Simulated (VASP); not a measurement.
# NaCl (Fm-3m) in VASP: settings compared

The runs below take NaCl through single point, with LDA, PBEsol.

All numbers are computed with VASP 6.6.1; they aren't measurements. Logs are shortened: lines on timing, memory, paths and dates and some standing lists are left out, and cuts for length are marked.

## Step 1: The cell of the first run

It takes space group Fm-3m (No. 225, cubic). The conventional cell has a = 5.620 Å, b = 5.620 Å, c = 5.620 Å, α = 90.00°, β = 90.00°, γ = 90.00°. Na (site symmetry m-3m) has 6 Cl at 2.81 Å within 3.7 Å. Cl (site symmetry m-3m) has 6 Na at 2.81 Å within 3.7 Å.

## Step 2: Single point, LDA

The input, INCAR:

```
SYSTEM = NaCl
  PREC = Accurate
  ENCUT = 520
  EDIFF = 1E-6
  ISMEAR = 0
  SIGMA = 0.01
  LREAL = .FALSE.
  LASPH = .TRUE.
  NELM = 100
  ALGO = Normal
  ISIF = 2
  LWAVE = .FALSE.
  LCHARG = .FALSE.
  NBANDS = 14
  LUSENCCL = .FALSE.
```

The input, KPOINTS:

```
regular mesh
0
G
  6 6 6
  0 0 0
```

The input, POSCAR:

```
NaCl
1.0
    0.0000000000      2.8100000000      2.8100000000
    2.8100000000      0.0000000000      2.8100000000
    2.8100000000      2.8100000000      0.0000000000
Na Cl
1 1
Direct
    0.0000000000      0.0000000000      0.0000000000
    0.5000000000      0.5000000000      0.5000000000
```

Potentials or basis: VASP PAW LDA potentials, release 64 (Na_pv, Cl).

Launch:

```
> cat potpaw_LDA.64/Na_pv/POTCAR potpaw_LDA.64/Cl/POTCAR > POTCAR
> mpirun -np 1 vasp_std > vasp.out
```

OUTCAR:

```text
SYSTEM = NaCl
   PREC = Accurate
   ENCUT = 520
   EDIFF = 1E-6
   ISMEAR = 0
   LREAL = .FALSE.
   LASPH = .TRUE.
   NELM = 100
   ISIF = 2

 ion  position               nearest neighbor table
   1  0.000  0.000  0.000-
   2  0.500  0.500  0.500-

  LATTYP: Found a face centered cubic cell.
 ALAT       =     5.6200000000

  Lattice vectors:

 A1 = (   0.0000000000,   2.8100000000,   2.8100000000)
 A2 = (   2.8100000000,   0.0000000000,   2.8100000000)
 A3 = (   2.8100000000,   2.8100000000,   0.0000000000)

Analysis of symmetry for initial positions (statically):
=====================================================================
 Subroutine PRICEL returns:
 Original cell was already a primitive cell.

 Routine SETGRP: Setting up the symmetry group for a
 face centered cubic supercell.

 Subroutine GETGRP returns: Found 48 space group operations
 (whereof 48 operations were pure point group operations)
 out of a pool of 48 trial point group operations.

The static configuration has the point symmetry O_h .

Analysis of symmetry for dynamics (positions and initial velocities):
=====================================================================
 Subroutine PRICEL returns:
 Original cell was already a primitive cell.

 Routine SETGRP: Setting up the symmetry group for a
 face centered cubic supercell.

 Subroutine GETGRP returns: Found 48 space group operations
 (whereof 48 operations were pure point group operations)
 out of a pool of 48 trial point group operations.

The dynamic configuration has the point symmetry O_h .

 Subroutine INISYM returns: Found 48 space group operations
 (whereof 48 operations are pure point group operations),
 and found     1 'primitive' translations

----------------------------------------------------------------------------------------

                                     Primitive cell

  volume of cell :      44.3761

  direct lattice vectors                    reciprocal lattice vectors
     0.000000000  2.810000000  2.810000000    -0.177935943  0.177935943  0.177935943
     2.810000000  0.000000000  2.810000000     0.177935943 -0.177935943  0.177935943
     2.810000000  2.810000000  0.000000000     0.177935943  0.177935943 -0.177935943

  length of vectors
     3.973940110  3.973940110  3.973940110     0.308194094  0.308194094  0.308194094

  position of ions in fractional coordinates (direct lattice)
     0.000000000  0.000000000  0.000000000
     0.500000000  0.500000000  0.500000000

  ion indices of the primitive-cell ions
   primitive index   ion index
                 1           1
                 2           2

----------------------------------------------------------------------------------------

 KPOINTS: regular mesh

Automatic generation of k-mesh.
 Grid dimensions read from file:
 generate k-points for:    6    6    6

 Generating k-lattice:

  Cartesian coordinates                     Fractional coordinates (reciprocal lattice)
    -0.029655991  0.029655991  0.029655991     0.166666667  0.000000000  0.000000000
     0.029655991 -0.029655991  0.029655991     0.000000000  0.166666667  0.000000000
     0.029655991  0.029655991 -0.029655991     0.000000000  0.000000000  0.166666667

  Length of vectors
     0.051365682  0.051365682  0.051365682

  Shift w.r.t. Gamma in fractional coordinates (k-lattice)
     0.000000000  0.000000000  0.000000000

 Subroutine IBZKPT returns following result:
 ===========================================

 Found     16 irreducible k-points:

 Following reciprocal coordinates:
            Coordinates               Weight
  0.000000  0.000000  0.000000      1.000000
  0.166667  0.000000  0.000000      8.000000
  0.333333  0.000000  0.000000      8.000000
  0.500000  0.000000  0.000000      4.000000
  0.166667  0.166667  0.000000      6.000000
  0.333333  0.166667  0.000000     24.000000
[... 8 lines left out ...]
 -0.333333  0.333333  0.166667     24.000000
 -0.333333  0.500000  0.166667     12.000000
   k-points           NKPTS =     16   k-points in BZ     NKDIM =     16   number of bands    NBANDS=     14
   number of dos      NEDOS =    301   number of ions     NIONS =      2
   total plane-waves  NPLWV =  27000
   dimension x,y,z NGX =    30 NGY =   30 NGZ =   30
   dimension x,y,z NGXF=    60 NGYF=   60 NGZF=   60
   ions per type =               1   1
   NGX,Y,Z   is equivalent  to a cutoff of  12.55, 12.55, 12.55 a.u.
   NGXF,Y,Z  is equivalent  to a cutoff of  25.10, 25.10, 25.10 a.u.
 SYSTEM =  NaCl
   PREC   = accura    normal or accurate (medium, high low for compatibility)
   ISTART =      0    job   : 0-new  1-cont  2-samecut
   ICHARG =      2    charge: 1-file 2-atom 10-const
   ISPIN  =      1    spin polarized calculation?
   LNONCOLLINEAR =      F non collinear calculations
   LSORBIT =      F    spin-orbit coupling
   LASPH  =      T    aspherical Exc in radial PAW
   ENCUT  =  520.0 eV  38.22 Ry    6.18 a.u.   7.39  7.39  7.39*2*pi/ulx,y,z
   NELM   =    100;   NELMIN=  2; NELMDL= -5     # of ELM steps
   EDIFF  = 0.1E-05   stopping-criterion for ELM
   LREAL  =      F    real-space projection
   EDIFFG = 0.1E-04   stopping-criterion for IOM
   NSW    =      0    number of steps for IOM
   IBRION =     -1    ionic relax: 0-MD 1-quasi-New 2-CG
   NFREE  =      0    steps in history (QN), initial steepest desc. (CG)
   ISIF   =      2    stress and relaxation
   ISYM   =      2    0-nonsym 1-usesym 2-fastsym
   POTIM  = 0.5000    time-step for ionic-motion
   TEBEG  =    0.0;   TEEND  =   0.0 temperature during run
   PSTRESS=    0.0 pullay stress
   NELECT =      14.0000    total number of electrons
   NUPDOWN=      -1.0000    fix difference up-down
   EMIN   =  10.00;   EMAX   =-10.00  energy-range for DOS
   EFERMI =   0.00;   METHOD = LEGACY
   ISMEAR =     0;   SIGMA  =   0.01  broadening in eV -4-tet -1-fermi 0-gaus
   EFERMI_NEDOS =   21; number of points for ismear=-14 and -15
   IALGO  =     38    algorithm
   IMIX   =      4    mixing-type and parameters
     AMIX     =   0.40;   BMIX     =  1.00
     AMIX_MAG =   1.60;   BMIX_MAG =  1.00
  volume/ion in A,a.u.               =      22.19       149.73
  Fermi-wavevector in a.u.,A,eV,Ry     =   1.114469  2.106040 16.898985  1.242040
  Thomas-Fermi vector in A             =   2.251064
   LORBIT       =      0    0 simple, 1 ext, 2 COOP (PROOUT), +10 PAW based schemes
   GGA     = CA    functional components
   LHFCALC =     F    Hartree Fock is set to
   AEXX    =    0.0000 exact exchange contribution
   IVDW    =     0    specifies the selected vdW correction
   LEPSILON=     F    determine dielectric tensor
   LRPA    =     F    only Hartree local field effects (RPA)
 non-spin polarized calculation
 Gauss-broadening in eV      SIGMA  =   0.01
  energy-cutoff  :      520.00
  volume of cell :       44.38
 maximum number of plane-waves:      1243
 NGX is ok and might be reduce to    30
   NGX = 15   NGY = 15   NGZ = 15

 number of electron      14.0000005 magnetization

 Free energy of the ion-electron system (eV)
  ---------------------------------------------------
  ext. energy  EPLUGINS =         0.00000000
  ---------------------------------------------------
  free energy    TOTEN  =        -7.36307428 eV

  energy without entropy =       -7.36307428  energy(sigma->0) =       -7.36307428

 E-fermi :  -0.8359     XC(G=0):  -8.7670

 val. band max:       -0.8876985862   @ k =   0.0000   0.0000   0.0000
 cond. band min:       3.8506390177   @ k =   0.0000   0.0000   0.0000
 fundamental gap:      4.7383376039
 Fermi energy:        -0.8358573820

 k-point     1 :       0.0000    0.0000    0.0000
  band No.  band energies     occupation
      1     -21.6455      2.00000
      2     -21.6455      2.00000
      3     -21.6455      2.00000
      4     -13.4960      2.00000
      5      -0.8877      2.00000
      6      -0.8877      2.00000
      7      -0.8877      2.00000
      8       3.8506      0.00000
      9       9.9689      0.00000
     10       9.9689      0.00000
     11       9.9689      0.00000
     12      12.2124      0.00000
     13      12.2124      0.00000
     14      13.6009      0.00000

 k-point     2 :       0.1667    0.0000    0.0000
  band No.  band energies     occupation
      1     -21.6537      2.00000
      2     -21.6461      2.00000
      3     -21.6461      2.00000
      4     -13.4084      2.00000
      5      -1.5406      2.00000
      6      -0.9614      2.00000
      7      -0.9614      2.00000
      8       4.6957      0.00000
      9       9.1417      0.00000
     10      10.2552      0.00000
     11      10.2552      0.00000
     12      11.8524      0.00000
     13      11.8524      0.00000
     14      14.6885      0.00000

 k-point     3 :       0.3333    0.0000    0.0000
  band No.  band energies     occupation
      1     -21.6700      2.00000
      2     -21.6473      2.00000
      3     -21.6473      2.00000
      4     -13.2250      2.00000
      5      -2.5286      2.00000
      6      -1.1016      2.00000
      7      -1.1016      2.00000
      8       5.8135      0.00000
      9       8.9086      0.00000
     10      10.0510      0.00000
     11      10.0510      0.00000
     12      12.9586      0.00000
     13      12.9586      0.00000
     14      13.9739      0.00000
[... 188 lines left out ...]
 k-point    15 :      -0.3333    0.3333    0.1667
  band No.  band energies     occupation
      1     -21.6677      2.00000
      2     -21.6579      2.00000
      3     -21.6523      2.00000
      4     -13.0771      2.00000
      5      -2.4587      2.00000
      6      -1.9389      2.00000
      7      -1.4560      2.00000
      8       7.7060      0.00000
      9       7.9729      0.00000
     10       8.7943      0.00000
     11      10.6940      0.00000
     12      13.0949      0.00000
     13      14.4844      0.00000
     14      15.7152      0.00000

 k-point    16 :      -0.3333    0.5000    0.1667
  band No.  band energies     occupation
      1     -21.6646      2.00000
      2     -21.6579      2.00000
      3     -21.6563      2.00000
      4     -13.0643      2.00000
      5      -2.4187      2.00000
      6      -1.8602      2.00000
      7      -1.6532      2.00000
      8       7.1897      0.00000
      9       7.6886      0.00000
     10       9.3238      0.00000
     11      10.8779      0.00000
     12      13.9720      0.00000
     13      15.1887      0.00000
     14      15.2647      0.00000

------------------------ aborting loop because EDIFF is reached ----------------------------------------

  FORCE on cell =-STRESS in cart. coord.  units (eV):
  Direction    XX          YY          ZZ          XY          YZ          ZX
  --------------------------------------------------------------------------------------
  -------------------------------------------------------------------------------------
  Total       -0.6107992     -0.6107992     -0.6107992     -0.0000000      0.0000000     -0.0000000
  in kB      -22.0526152    -22.0526152    -22.0526152     -0.0000000      0.0000000     -0.0000000
  external PRESSURE =     -22.0526152 kB  Pullay stress =       0.0000000 kB

 VOLUME and BASIS-vectors are now :
 -----------------------------------------------------------------------------
  energy-cutoff  :      520.00
  volume of cell :       44.38
      direct lattice vectors                 reciprocal lattice vectors
     0.000000000  2.810000000  2.810000000    -0.177935943  0.177935943  0.177935943
     2.810000000  0.000000000  2.810000000     0.177935943 -0.177935943  0.177935943
     2.810000000  2.810000000  0.000000000     0.177935943  0.177935943 -0.177935943

 POSITION                                       TOTAL-FORCE (eV/Angst)
 -----------------------------------------------------------------------------------
      0.00000      0.00000      0.00000         0.000000      0.000000      0.000000
      2.81000      2.81000      2.81000         0.000000      0.000000      0.000000
 -----------------------------------------------------------------------------------
    total drift:                               -0.000000      0.000000      0.000000

  FREE ENERGIE OF THE ION-ELECTRON SYSTEM (eV)
  ---------------------------------------------------
  free  energy   TOTEN  =        -7.3630742823 eV

  energy  without entropy=       -7.3630742823  energy(sigma->0) =       -7.36307428
```

Run time: 22 s. Hardware: 1 × NVIDIA H100 80GB with 1 thread of Intel Xeon Platinum 8481C at 2.70GHz (Sapphire Rapids), shared host; peak memory 1.1 GiB.

Results:

| Property | Result |
| --- | --- |
| Free energy | -7.3631 eV |
| Pressure | -2.2 GPa |
| Band gap on the k mesh | 4.74 eV, direct |

As with any semilocal functional, this LDA gap is likely too small.

## Step 3: Single point, PBEsol

The input, INCAR:

```
  ALGO = Normal
  EDIFF = 1E-7
  ENCUT = 520
  GGA = PS
  ISIF = 2
  ISMEAR = 0
  LASPH = T
  LCHARG = T
  LELF = T
  LREAL = F
  LUSENCCL = F
  LVHAR = T
  LWAVE = F
  NBANDS = 14
  NELM = 60
  PREC = Accurate
  SIGMA = 0.01
```

The input, KPOINTS:

```
k-points
0
Gamma
  6 6 6
```

POSCAR is that of step 2.

Potentials or basis: VASP PAW PBE potentials, release 64 (Na_pv, Cl).

Launch:

```
> cat potpaw_PBE.64/Na_pv/POTCAR potpaw_PBE.64/Cl/POTCAR > POTCAR
> mpirun -np 1 vasp_std > vasp.out
```

Run time: 27 s. Hardware: 1 × NVIDIA H100 80GB with 1 thread of Intel Xeon Platinum 8481C at 2.70GHz (Sapphire Rapids), shared host; peak memory 1.1 GiB.

Results (log left out):

```
Free energy            : -6.9981 eV
Pressure               : -0.2 GPa
Band gap on the k mesh : 4.97 eV, direct
```

Levels at points of the mesh, in eV from the valence-band top:
| k point | band 5 | band 6 | band 7 | band 8 | band 9 | band 10 |
| --- | --- | --- | --- | --- | --- | --- |
| (0.00, 0.00, 0.00) | 0.00 | 0.00 | 0.00 | 4.97 | 11.01 | 11.01 |
| (0.50, 0.00, 0.00) | -2.00 | -0.28 | -0.28 | 7.10 | 10.58 | 10.89 |
| (0.50, 0.50, 0.00) | -1.73 | -0.62 | -0.62 | 7.47 | 7.88 | 11.20 |

Caveat: the PAW data sets were made with another functional, which shifts forces and pressure a little.
